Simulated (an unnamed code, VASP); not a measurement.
# BaAs2Pd2: VASP beside the unnamed code, part 2 of 2

Wanted: the spread between two codes on one cell, functional and k mesh.  The cell comes out of the VASP series on this material, whose earlier steps may have relaxed, scaled or displaced it; both programs get it as it stands.

VASP 6.6.1 and the unnamed code.

So far: The structure; the unnamed code: relaxation of cell and atoms, PBE.

## 3. VASP: relaxation of cell and atoms, PBE

Level of this step: PBE; plane waves and PAW (Ba_sv, Pd, As) (VASP).

The same cell, functional, mesh and smearing now go to VASP, with its own data sets and cutoff.

Lines of VASP's logs that name or quote its potential files are left out.

The input, INCAR:

```
SYSTEM = BaAs2Pd2
PREC = Accurate
ENCUT = 450
EDIFF = 1E-06
NELM = 100
ISMEAR = 1
SIGMA = 0.15
LREAL = .FALSE.
ALGO = Normal
GGA = PE
NBANDS = 26
LASPH = .TRUE.
LORBIT = 11
LWAVE = .FALSE.
LCHARG = .FALSE.
KPAR = 8
IBRION = 2
NSW = 50
ISIF = 3
EDIFFG = -0.006
```

The input, POSCAR:

```
BaAs2Pd2
1.0
   -2.2652941320      2.2652941320      5.3353765615
    2.2652941320     -2.2652941320      5.3353765615
    2.2652941320      2.2652941320     -5.3353765615
Ba Pd As
1 2 2
Direct
    0.0000000000      0.0000000000      0.0000000000
    0.7500000000      0.2500000000      0.5000000000
    0.2500000000      0.7500000000      0.5000000000
    0.3675403671      0.3675403671      0.0000000000
    0.6324596329      0.6324596329      0.0000000000
```

The input, KPOINTS:

```
Automatic mesh
0
Gamma
10 10 10
0 0 0
```

PAW data sets: Ba_sv, Pd and As (PBE family, release 64).

Run with:

```bash
> mpirun -np 8 vasp_std
```

Numbers of over 12 decimals in the logs are rounded to 6 here.

What it wrote:

```text
[banner, memory and clock lines left out]
running    8 mpi-ranks, on    1 nodes
 distrk:  each k-point on    1 cores,    8 groups
 distr:  one band on    1 cores,    1 groups

 POSCAR found type information on POSCAR BaPdAs
 POSCAR found :  3 types and       5 ions
|                                                                             |
|           W    W    AA    RRRRR   N    N  II  N    N   GGGG   !!!           |
|           W    W   A  A   R    R  NN   N  II  NN   N  G    G  !!!           |
|           W    W  A    A  R    R  N N  N  II  N N  N  G       !!!           |
|           W WW W  AAAAAA  RRRRR   N  N N  II  N  N N  G  GGG   !            |
|           WW  WW  A    A  R   R   N   NN  II  N   NN  G    G                |
|           W    W  A    A  R    R  N    N  II  N    N   GGGG   !!!           |
|                                                                             |
|     For optimal performance we recommend to set                             |
|       NCORE = 2 up to number-of-cores-per-socket                            |
|     NCORE specifies how many cores store one orbital (NPAR=cpu/NCORE).      |
|     This setting can greatly improve the performance of VASP for DFT.       |
|     The default, NCORE=1 might be grossly inefficient on modern             |
|     multi-core architectures or massively parallel machines. Do your        |
|     Unfortunately you need to use the default for GW and RPA                |
|     calculations (for HF NCORE is supported but not extensively tested      |
|     yet).                                                                   |
|                                                                             |

 LDA part: xc-table for (Slater+PW92), standard interpolation
 POSCAR, INCAR and KPOINTS ok, starting setup
 FFT: planning ... GRIDC
 FFT: planning ... GRID_SOFT
 FFT: planning ... GRID
 WAVECAR not read
 entering main loop
       N       E                     dE             d eps       ncg     rms          rms(c)
DAV:   1     0.211588477396E+03    0.21159E+03   -0.17145E+04  5304   0.124E+03
DAV:   2    -0.138795935529E+02   -0.22547E+03   -0.21892E+03  6152   0.257E+02
DAV:   3    -0.256855782096E+02   -0.11806E+02   -0.11657E+02  7040   0.561E+01
DAV:   4    -0.259077786551E+02   -0.22220E+00   -0.22178E+00  7248   0.745E+00
DAV:   5    -0.259124704038E+02   -0.46917E-02   -0.46898E-02  7416   0.879E-01    0.977E+00
DAV:   6    -0.255904421335E+02    0.32203E+00   -0.38881E+00  6114   0.144E+01    0.553E+00
DAV:   7    -0.254370001870E+02    0.15344E+00   -0.77184E-01  6020   0.731E+00    0.337E+00
DAV:   8    -0.254232286582E+02    0.13772E-01   -0.10687E-01  6458   0.167E+00    0.500E-01
DAV:   9    -0.254176512436E+02    0.55774E-02   -0.22405E-02  5912   0.114E+00    0.177E-01
DAV:  10    -0.254179572800E+02   -0.30604E-03   -0.37243E-03  6544   0.304E-01    0.713E-02
DAV:  11    -0.254180012192E+02   -0.43939E-04   -0.13500E-04  6246   0.667E-02    0.255E-02
DAV:  12    -0.254180010356E+02    0.18359E-06   -0.53074E-05  6474   0.545E-02    0.547E-03
DAV:  13    -0.254180029739E+02   -0.19383E-05   -0.67101E-06  6118   0.200E-02    0.380E-03
DAV:  14    -0.254180026291E+02    0.34480E-06   -0.88332E-07  3828   0.673E-03
   1 F= -.25418003E+02 E0= -.25418947E+02  d E =-.254180E+02
 curvature:   0.00 expect dE= 0.000E+00 dE for cont linesearch  0.000E+00
 trial: gam= 0.00000 g(F)=  0.349E-05 g(S)=  0.378E-06 ort = 0.000E+00 (trialstep = 0.100E+01)
 search vector abs. value=  0.387E-05
 bond charge predicted
       N       E                     dE             d eps       ncg     rms          rms(c)
DAV:   1    -0.254180105068E+02   -0.75328E-05   -0.16202E-04  5564   0.820E-02    0.153E-02
DAV:   2    -0.254180075352E+02    0.29715E-05   -0.36300E-05  5988   0.478E-02    0.785E-03
DAV:   3    -0.254180059858E+02    0.15494E-05   -0.42861E-06  5338   0.174E-02    0.318E-03
DAV:   4    -0.254180054092E+02    0.57667E-06   -0.10826E-06  3114   0.485E-03
   2 F= -.25418005E+02 E0= -.25418948E+02  d E =-.278003E-05
 trial-energy change:   -0.000003  1 .order   -0.000003   -0.000004   -0.000003
 step:   3.4051(harm=  3.4051)  dis= 0.00099  next Energy=   -25.418009 (dE=-0.658E-05)
 reached required accuracy - stopping structural energy minimisation
```

OUTCAR, selected parts (step 3):

```text
ion  position               nearest neighbor table
   1  0.000  0.000  0.000-   2 3.50   3 3.50   2 3.50   3 3.50   2 3.50   3 3.50   2 3.50   3 3.50
                             5 3.50   4 3.50   5 3.50   4 3.50   5 3.50   4 3.50   5 3.50   4 3.50
   2  0.750  0.250  0.500-   4 2.59   5 2.59   4 2.59   5 2.59   3 3.20   3 3.20   3 3.20   3 3.20
                             1 3.50   1 3.50   1 3.50   1 3.50
   3  0.250  0.750  0.500-   4 2.59   5 2.59   4 2.59   5 2.59   2 3.20   2 3.20   2 3.20   2 3.20
                             1 3.50   1 3.50   1 3.50   1 3.50
   4  0.368  0.368  0.000-   2 2.59   3 2.59   3 2.59   2 2.59   5 2.83   1 3.50   1 3.50   1 3.50
                             1 3.50
   5  0.632  0.632  0.000-   3 2.59   2 2.59   2 2.59   3 2.59   4 2.83   1 3.50   1 3.50   1 3.50
                             1 3.50

  LATTYP: Found a body centered tetragonal cell.
 ALAT       =     4.5305882640
 C/A-ratio  =     2.3552687866

 Subroutine GETGRP returns: Found 16 space group operations
 (whereof 16 operations were pure point group operations)

The static configuration has the point symmetry D_4h.

 Found    102 irreducible k-points:

   k-points           NKPTS =    102   k-points in BZ     NKDIM =    102   number of bands    NBANDS=     26

   dimension x,y,z NGX =    48 NGY =   48 NGZ =   48
   dimension x,y,z NGXF=    96 NGYF=   96 NGZF=   96

   ENCUT  =  450.0 eV  33.07 Ry    5.75 a.u.  10.76 10.76 10.76*2*pi/ulx,y,z

   NELECT =      40.0000    total number of electrons

 k-points in reciprocal lattice and weights: Automatic mesh
   0.00000000  0.00000000  0.00000000       0.001
   0.10000000 -0.00000000  0.00000000       0.008
   0.20000000 -0.00000000  0.00000000       0.008
   0.30000000  0.00000000  0.00000000       0.008
   0.40000000 -0.00000000  0.00000000       0.008
   0.50000000  0.00000000  0.00000000       0.004
   0.10000000  0.10000000  0.00000000       0.008
   0.20000000  0.10000000  0.00000000       0.016
   0.30000000  0.10000000  0.00000000       0.016
[...]
-0.40000000 -0.40000000  0.40000000       0.002
   0.50000000  0.50000000  0.50000000       0.001

 average (electrostatic) potential at core
       1 -33.6713       2 -74.7155       3 -74.7155       4 -49.0946       5 -49.0946

 E-fermi :   5.8472

 k-point     1 :       0.0000    0.0000    0.0000
  band No.  band energies     occupation
    ...
     15       3.7217      2.00000
     16       3.8311      2.00000
     17       4.3586      2.00000
     18       4.3586      2.00000
     19       4.5125      2.00000
     20       6.4960     -0.00000
     21       6.6630     -0.00000
     22       6.6630     -0.00000
     23       8.2180     -0.00000
     24       9.2199      0.00000
    ...

 k-point     2 :       0.1000   -0.0000    0.0000
  band No.  band energies     occupation
    ...
     15       3.6671      2.00000
     16       3.8317      2.00000
     17       4.0872      2.00000
     18       4.2158      2.00000
     19       4.8303      2.00000
     20       6.0477     -0.06759
     21       6.5642     -0.00000
     22       7.0896     -0.00000
     23       8.4961     -0.00000
     24       9.3353      0.00000
    ...

 k-point     3 :       0.2000   -0.0000    0.0000
  band No.  band energies     occupation
    ...
     16       3.7734      2.00000
     17       3.7906      2.00000
     18       3.9289      2.00000
     19       5.2249      2.00000
     20       5.6994      2.04700
     21       6.3948     -0.00000
     22       7.5975     -0.00000
     23       8.6648     -0.00000
     24       9.3208      0.00000
     25       9.9736      0.00000
    ...

  Total        0.0022924      0.0022924      0.0048024      0.0000000      0.0000000      0.0000000
  in kB        0.0335333      0.0335333      0.0702511      0.0000000      0.0000000      0.0000000
  external PRESSURE =       0.0457726 kB  Pullay stress =       0.0000000 kB

  energy-cutoff  :      450.00
  volume of cell :      109.53
      direct lattice vectors                 reciprocal lattice vectors
    -2.265366558  2.265366558  5.335590062     0.000000000  0.220714832  0.093710348
     2.265366558 -2.265366558  5.335590062     0.220714832  0.000000000  0.093710348
     2.265366558  2.265366558 -5.335590062     0.220714832  0.220714832  0.000000000

 POSITION                                       TOTAL-FORCE (eV/Angst)
 -----------------------------------------------------------------------------------
      0.00000      0.00000     10.67118        -0.000000     -0.000000      0.000000
      0.00000      2.26537      2.66780        -0.000000     -0.000000      0.000000
      2.26537      0.00000      2.66780        -0.000000     -0.000000      0.000000
      2.26537      2.26537     -1.41321        -0.000000     -0.000000      0.004124
      2.26537      2.26537      1.41321         0.000000      0.000000     -0.004124
 -----------------------------------------------------------------------------------
    total drift:                                0.000000     -0.000000      0.000000

  FREE ENERGIE OF THE ION-ELECTRON SYSTEM (eV)
  ---------------------------------------------------
  free  energy   TOTEN  =       -25.4180054092 eV

  energy  without entropy=      -25.4208335175  energy(sigma->0) =      -25.41894811

 reached required accuracy - stopping structural energy minimisation

 total charge
# of ion       s       p       d       tot
------------------------------------------
    1        2.011   5.603   0.351   7.965
    2        0.442   0.421   8.593   9.456
    3        0.442   0.421   8.593   9.456
    4        1.237   1.407   0.055   2.699
    5        1.237   1.407   0.055   2.699
--------------------------------------------------
tot          5.369   9.259  17.647  32.274

[... 3 further parts left out ...]
```

CONTCAR:

```
BaAs2Pd2
   1.00000000000000
    -2.2653665576094766    2.2653665576094766    5.3355900615275003
     2.2653665576094766   -2.2653665576094766    5.3355900615275003
     2.2653665576094766    2.2653665576094766   -5.3355900615275003
  Ba              Pd              As
     1     2     2
Direct
     1.0000000000000000    1.0000000000000000    0.0000000000000000
     0.7500000000000000    0.2500000000000000    0.5000000000000000
     0.2500000000000000    0.7500000000000000    0.5000000000000000
     0.3675675571891281    0.3675675571891281    1.0000000000000000
     0.6324324428108719    0.6324324428108719    1.0000000000000000
```

The run keeps the 16 symmetry operations of its start, so it cannot find a distortion of lower symmetry.

## 4. Comparison

Known differences besides the PAW data sets themselves: both relaxations stop at a tolerance, which leaves soft axes loose, and VASP keeps its plane-wave basis; the data sets hold 76 valence electrons in the unnamed code (default PAW (the set named soft_2) files) and 40 in VASP; the cutoff is 420 eV in the unnamed code and 450 eV in VASP; the unnamed code adds a Pulay correction to the stress that steers its cell, VASP none. Total energies have different zeros and are not compared.

The two programs side by side:

```csv
quantity,unnamed code,VASP,difference
volume (Å³),108.67,109.53,-0.78 %
"edge a after relaxation, in the typed setting (Å)",6.195,6.223,-0.45 %
```

The walks stopped with 0.00 GPa left in the unnamed code and 0.00 GPa in VASP; each walk ends within a tolerance, so the volume difference is uncertain by about these residues over the bulk modulus, most in soft cells.

## 5. Outcome

| Quantity | Value |
| --- | --- |
| difference in volume (relaxation of cell and atoms, PBE) | -0.78 % |

The difference in volume is -0.78 % (relaxation of cell and atoms, PBE), within the 1.2 % picked in this series as the mark of a large difference, as far as the stopping tolerances let one tell. How closely two codes agree says nothing of how well the functional describes the real material.

[Lines on the potential files, build, host, timing and source positions are cut from VASP's logs without a mark.]

[Logs are printed without paths, hosts, clocks, repeated set-up lines and the standing remarks that a program may print on its own settings, such as how far it seeks lower states.]

[Hosts, paths, dates, database ids (printed as entryN), source tags and the programs' standing remarks are cut or masked in the printed files.]
